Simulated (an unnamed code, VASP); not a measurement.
**Cross-check of Al2ZnS4 between VASP and the unnamed code**

Wanted: the spread between two codes on one cell, functional and k mesh.

Program: the unnamed code. Level of theory: plane waves, with VASP 6.6.1 beside it; band structure at PBEsol. Results are calculated unless marked as measured.

### 1. Set-up

The cell holds 7 atoms: 4 S, 2 Al and 1 Zn. Cell: a = 3.685 Å, b = 3.685 Å, c = 23.997 Å, α = 90.0°, β = 90.0°, γ = 120.0°. It derives from Al2ZnS4. As first built, before any earlier steps moved the atoms (in the runner's words): kind sheets cut from a layered crystal; sheets 1. Vacuum lies along c.

Coordinates:

```xyz
7
Lattice="3.6849 0.0000 0.0000 -1.8424 3.1912 0.0000 0.0000 0.0000 23.9971" Properties=species:S:1:pos:R:3
S     0.0000    0.0000   16.5040
S     1.8424    1.0637   13.3671
S     0.0000    0.0000   10.8423
S     1.8424    1.0637    7.5773
Al    1.8424    1.0637   15.5699
Al    0.0000    2.1275   11.9365
Zn    0.0000    0.0000    8.1630
```

### 2. VASP: band structure, PBEsol

A single point gives forces, pressure and levels at one fixed geometry, so differences don't come from the geometry; what else differs is listed under the comparison.

Lines of VASP's logs that name or quote its potential files are left out.

File INCAR:

```
SYSTEM = Al2ZnS4
PREC = Normal
ENCUT = 300
EDIFF = 1E-06
NELM = 120
ISMEAR = 0
SIGMA = 0.05
LREAL = .FALSE.
ALGO = Fast
GGA = PS
NBANDS = 39
LORBIT = 11
LWAVE = .FALSE.
LCHARG = .TRUE.
IDIPOL = 3
LDIPOL = .TRUE.
DIPOL = 0.5 0.5 0.5
LVHAR = .TRUE.
LVACPOTAV = .TRUE.
LELF = .TRUE.
NEDOS = 1500
```

File POSCAR:

```
Al2ZnS4
1.0
    3.6848735720      0.0000000000      0.0000000000
   -1.8424367860      3.1911941230      0.0000000000
    0.0000000000      0.0000000000     23.9971466328
S Al Zn
4 2 1
Direct
    0.0000000000      0.0000000000      0.6877466542
    0.6666666670      0.3333333330      0.5570276422
    0.0000000000      0.0000000000      0.4518161243
    0.6666666670      0.3333333330      0.3157566458
    0.6666666670      0.3333333330      0.6488249233
    0.3333333330      0.6666666670      0.4974146759
    0.0000000000      0.0000000000      0.3401673162
```

File KPOINTS:

```
Automatic mesh
0
Gamma
9 9 1
0 0 0
```

File KPOINTS_OPT:

```
Line mode
14
Line-mode
Reciprocal
  0.00000000   0.00000000   0.00000000 GAMMA
  0.50000000   0.00000000   0.00000000 M

  0.50000000   0.00000000   0.00000000 M
  0.33333333   0.33333333   0.00000000 K

  0.33333333   0.33333333   0.00000000 K
  0.00000000   0.00000000   0.00000000 GAMMA
```

Potentials, in the order of the species: S, Al and Zn (PBE family, release 64).

Command:

```console
$ mpirun -np 4 vasp_std
```

Numbers of over 12 decimals in the logs are rounded to 6 here.

The log of the run:

```text
[banner, memory and clock lines left out]
running    4 mpi-ranks, on    1 nodes
 distrk:  each k-point on    4 cores,    1 groups
 distr:  one band on    1 cores,    4 groups

 POSCAR found type information on POSCAR S AlZn
 POSCAR found :  3 types and       7 ions
|                                                                             |
|               ----> ADVICE to this user running VASP <----                  |
|                                                                             |
|     You enforced a specific xc type in the INCAR file but a different       |
|     [... a line on the potential file left out ...]
|     I HOPE YOU KNOW WHAT YOU ARE DOING!                                     |
|                                                                             |

 LDA part: xc-table for (Slater+PW92), standard interpolation
|                                                                             |
|           W    W    AA    RRRRR   N    N  II  N    N   GGGG   !!!           |
|           W    W   A  A   R    R  NN   N  II  NN   N  G    G  !!!           |
|           W    W  A    A  R    R  N N  N  II  N N  N  G       !!!           |
|           W WW W  AAAAAA  RRRRR   N  N N  II  N  N N  G  GGG   !            |
|           WW  WW  A    A  R   R   N   NN  II  N   NN  G    G                |
|           W    W  A    A  R    R  N    N  II  N    N   GGGG   !!!           |
|                                                                             |
|     The number of bands has been changed from the values supplied in        |
|     The orbitals not found in the WAVECAR file will be initialized with     |
|     random numbers, which is usually adequate. For correlated               |
|     calculations, however, you should redo the groundstate calculation.     |
|     I found NBANDS = 39. Now, NBANDS = 40.                                  |
|                                                                             |

 POSCAR, INCAR and KPOINTS ok, starting setup
 FFT: planning ... GRIDC
 FFT: planning ... GRID_SOFT
 FFT: planning ... GRID
 WAVECAR not read
 entering main loop
       N       E                     dE             d eps       ncg     rms          rms(c)
DAV:   1     0.188810071627E+03    0.18881E+03   -0.12197E+04  1016   0.568E+02
DAV:   2    -0.115200046010E+02   -0.20033E+03   -0.19001E+03  1184   0.163E+02
DAV:   3    -0.343931109774E+02   -0.22873E+02   -0.22624E+02  1192   0.583E+01
DAV:   4    -0.350567275819E+02   -0.66362E+00   -0.66278E+00  1192   0.107E+01
DAV:   5    -0.350755853360E+02   -0.18858E-01   -0.18856E-01  1336   0.170E+00    0.125E+01
RMM:   6    -0.335351947290E+02    0.15404E+01   -0.20969E+00  1243   0.588E+00    0.946E+00
RMM:   7    -0.335046887880E+02    0.30506E-01   -0.93697E-01  1157   0.381E+00    0.266E+00
RMM:   8    -0.335837424426E+02   -0.79054E-01   -0.17393E-01  1325   0.173E+00    0.264E+00
RMM:   9    -0.334337601308E+02    0.14998E+00   -0.34357E-02  1187   0.843E-01    0.773E-01
RMM:  10    -0.334209652430E+02    0.12795E-01   -0.24491E-02  1219   0.608E-01    0.506E-01
RMM:  11    -0.334145718931E+02    0.63933E-02   -0.30201E-03  1297   0.269E-01    0.200E-01
RMM:  12    -0.334151628675E+02   -0.59097E-03   -0.79993E-04  1343   0.119E-01    0.267E-01
RMM:  13    -0.334138419252E+02    0.13209E-02   -0.28830E-04  1308   0.865E-02    0.683E-02
RMM:  14    -0.334138710661E+02   -0.29141E-04   -0.10092E-04  1327   0.399E-02    0.711E-02
[...]
RMM:  18    -0.334138698797E+02   -0.35132E-04   -0.39348E-06  1177   0.596E-03    0.741E-03
RMM:  19    -0.334138983740E+02   -0.28494E-04   -0.24763E-06  1157   0.414E-03    0.497E-03
RMM:  20    -0.334139109522E+02   -0.12578E-04   -0.67671E-07  1091   0.237E-03    0.431E-03
RMM:  21    -0.334139222548E+02   -0.11303E-04   -0.28655E-07  1079   0.162E-03    0.346E-03
RMM:  22    -0.334139267915E+02   -0.45368E-05   -0.99003E-08   970   0.108E-03    0.101E-03
RMM:  23    -0.334139291633E+02   -0.23718E-05   -0.34107E-08   846   0.762E-04    0.778E-04
RMM:  24    -0.334139301709E+02   -0.10076E-05   -0.11772E-08   797   0.706E-04    0.105E-03
RMM:  25    -0.334139307074E+02   -0.53647E-06   -0.95142E-09   741   0.633E-04
|                                                                             |
|           W    W    AA    RRRRR   N    N  II  N    N   GGGG   !!!           |
|           W    W   A  A   R    R  NN   N  II  NN   N  G    G  !!!           |
|           W    W  A    A  R    R  N N  N  II  N N  N  G       !!!           |
|           W WW W  AAAAAA  RRRRR   N  N N  II  N  N N  G  GGG   !            |
|           WW  WW  A    A  R   R   N   NN  II  N   NN  G    G                |
|           W    W  A    A  R    R  N    N  II  N    N   GGGG   !!!           |
|                                                                             |
|     Did not find any points to average over, which means that no vacuum     |
|     field-free region was found. Please increase the size of  your cell     |
|     in the dimension of the dipole correction to obtain accurate            |
|     workfunction values.                                                    |
|                                                                             |

   1 F= -.33413931E+02 E0= -.33412084E+02  d E =-.369408E-02
 Start KPOINTS_OPT (optional k-point list driver)
k-point batch [1-12\42]
       N       E                     dE             ncg
DAV:   1    -0.450130373607E+03   -0.48671E+04      992
DAV:   2    -0.287144584451E+04   -0.24213E+04     1144
DAV:   3    -0.316811821965E+04   -0.29667E+03     1208
DAV:   4    -0.317717671337E+04   -0.90585E+01     1248
DAV:   5    -0.317739344164E+04   -0.21673E+00     1320
DAV:   6    -0.317740050317E+04   -0.70615E-02     1336
DAV:   7    -0.317740075638E+04   -0.25322E-03     1408
DAV:   8    -0.317740076307E+04   -0.66836E-05     1192
DAV:   9    -0.317740076320E+04   -0.13059E-06      808
[...]
k-point batch [37-42\42]
       N       E                     dE             ncg
DAV:   1     0.473301942582E+04   -0.78823E+03      488
DAV:   2     0.348475472234E+04   -0.12483E+04      600
DAV:   3     0.333387903925E+04   -0.15088E+03      616
DAV:   4     0.332948103446E+04   -0.43980E+01      632
DAV:   5     0.332938421115E+04   -0.96823E-01      640
DAV:   6     0.332938107772E+04   -0.31334E-02      664
DAV:   7     0.332938098001E+04   -0.97704E-04      688
DAV:   8     0.332938097931E+04   -0.70716E-06      608
```

OUTCAR, selected parts (step 2):

```text
ion  position               nearest neighbor table
   1  0.000  0.000  0.688-   5 2.32   5 2.32   5 2.32
   2  0.667  0.333  0.557-   5 2.20   6 2.56   6 2.56   6 2.56
   3  0.000  0.000  0.452-   6 2.39   6 2.39   6 2.39   7 2.68
   4  0.667  0.333  0.316-   7 2.21   7 2.21   7 2.21
   5  0.667  0.333  0.649-   2 2.20   1 2.32   1 2.32   1 2.32
   6  0.333  0.667  0.497-   3 2.39   3 2.39   3 2.39   2 2.56   2 2.56   2 2.56
   7  0.000  0.000  0.340-   4 2.21   4 2.21   4 2.21   3 2.68

  LATTYP: Found a hexagonal cell.
 ALAT       =     3.6848735720
 C/A-ratio  =     6.5123392062

 Subroutine GETGRP returns: Found  6 space group operations
 (whereof  6 operations were pure point group operations)

The static configuration has the point symmetry C_3v.

 Found     12 irreducible k-points:

   k-points           NKPTS =     12   k-points in BZ     NKDIM =     12   number of bands    NBANDS=     40

   dimension x,y,z NGX =    16 NGY =   16 NGZ =  108
   dimension x,y,z NGXF=    32 NGYF=   32 NGZF=  216

   ENCUT  =  300.0 eV  22.05 Ry    4.70 a.u.   5.20  5.20 33.89*2*pi/ulx,y,z

   NELECT =      42.0000    total number of electrons

 k-points in reciprocal lattice and weights: Automatic mesh
   0.00000000  0.00000000  0.00000000       0.012
   0.11111111  0.00000000  0.00000000       0.074
   0.22222222  0.00000000  0.00000000       0.074
   0.33333333  0.00000000  0.00000000       0.074
   0.44444444  0.00000000  0.00000000       0.074
   0.11111111  0.11111111  0.00000000       0.074
   0.22222222  0.11111111  0.00000000       0.148
   0.33333333  0.11111111  0.00000000       0.148
   0.44444444  0.11111111  0.00000000       0.074
   0.22222222  0.22222222  0.00000000       0.074
   0.33333333  0.22222222  0.00000000       0.148
   0.33333333  0.33333333  0.00000000       0.025

 dipolmoment           0.000000      0.000000     -0.215423 electrons x Angstroem

 average (electrostatic) potential at core
       1 -93.6127       2 -92.6912       3 -92.0921       4 -90.2663       5 -82.3944
       6 -81.7081       7 -38.0900

 E-fermi :   0.0390

 k-point     1 :       0.0000    0.0000    0.0000
  band No.  band energies     occupation
    ...
     15      -3.0355      2.00000
     16      -3.0355      2.00000
     17      -2.5696      2.00000
     18      -2.5695      2.00000
     19      -1.3408      2.00000
     20       0.1833      0.00004
     21       0.2365      0.00000
     22       0.2366      0.00000
     23       1.5492      0.00000
     24       2.0328      0.00000
    ...

 k-point     2 :       0.1111    0.0000    0.0000
  band No.  band energies     occupation
    ...
     17      -2.9841      2.00000
     18      -2.4906      2.00000
     19      -1.2283      2.00000
     20      -0.5415      2.00000
     21       0.0145      1.51137
     22       0.7519      0.00000
     23       1.9421      0.00000
     24       2.2329      0.00000
     25       2.6997      0.00000
     26       3.0411      0.00000
    ...

 k-point     3 :       0.2222    0.0000    0.0000
  band No.  band energies     occupation
    ...
     17      -3.4309      2.00000
     18      -2.5228      2.00000
     19      -1.9213      2.00000
     20      -1.0720      2.00000
     21      -0.4873      2.00000
     22       0.9026      0.00000
     23       1.5989      0.00000
     24       2.3603      0.00000
     25       3.3531      0.00000
     26       3.6877      0.00000
    ...

  Total       -1.9759614     -1.9759614     -0.3607984      0.0000000      0.0000000      0.0000000
  in kB      -11.2189862    -11.2189862     -2.0485178      0.0000000      0.0000000      0.0000000
  external PRESSURE =      -8.1621634 kB  Pullay stress =       0.0000000 kB

  energy-cutoff  :      300.00
  volume of cell :      282.19
      direct lattice vectors                 reciprocal lattice vectors
     3.684873572  0.000000000  0.000000000     0.271379731  0.156681161  0.000000000
    -1.842436786  3.191194123  0.000000000     0.000000000  0.313362322  0.000000000
     0.000000000  0.000000000 23.997146633     0.000000000  0.000000000  0.041671621

 POSITION                                       TOTAL-FORCE (eV/Angst)
 -----------------------------------------------------------------------------------
      0.00000      0.00000     16.50396         0.000000      0.000000     -0.006213
      1.84244      1.06373     13.36707         0.000000      0.000000      0.007580
      0.00000      0.00000     10.84230         0.000000      0.000000     -0.000049
      1.84244      1.06373      7.57726         0.000000      0.000000      0.006944
      1.84244      1.06373     15.56995        -0.000000     -0.000000     -0.007596
     -0.00000      2.12746     11.93653         0.000000      0.000000     -0.011860
      0.00000      0.00000      8.16304        -0.000000      0.000000      0.011194
 -----------------------------------------------------------------------------------
    total drift:                               -0.000026     -0.000016     -0.000029

  FREE ENERGIE OF THE ION-ELECTRON SYSTEM (eV)
  ---------------------------------------------------
  free  energy   TOTEN  =       -33.4139307074 eV

  energy  without entropy=      -33.4102366234  energy(sigma->0) =      -33.41208367

 vacuum level on the upper side and lower side of the slab         3.287         6.602

 total charge
# of ion       s       p       d       tot
------------------------------------------
    1        1.323   2.430   0.000   3.753
    2        1.325   2.435   0.000   3.760
    3        1.329   2.402   0.000   3.731
    4        1.320   2.421   0.000   3.741
    5        0.378   0.366   0.000   0.744
    6        0.344   0.317   0.000   0.661
    7        0.580   0.542   9.789  10.912
--------------------------------------------------
tot          6.600  10.914   9.789  27.303

[... 3 further parts left out ...]
```

(Continued in part 2 of 2.)

[Lines on the potential files, build, host, timing and source positions are cut from VASP's logs without a mark.]

[Logs are printed without paths, hosts, clocks, repeated set-up lines and the standing remarks that a program may print on its own settings, such as how far it seeks lower states.]

[Hosts, paths, dates, database ids (printed as entryN), source tags and the programs' standing remarks are cut or masked in the printed files.]
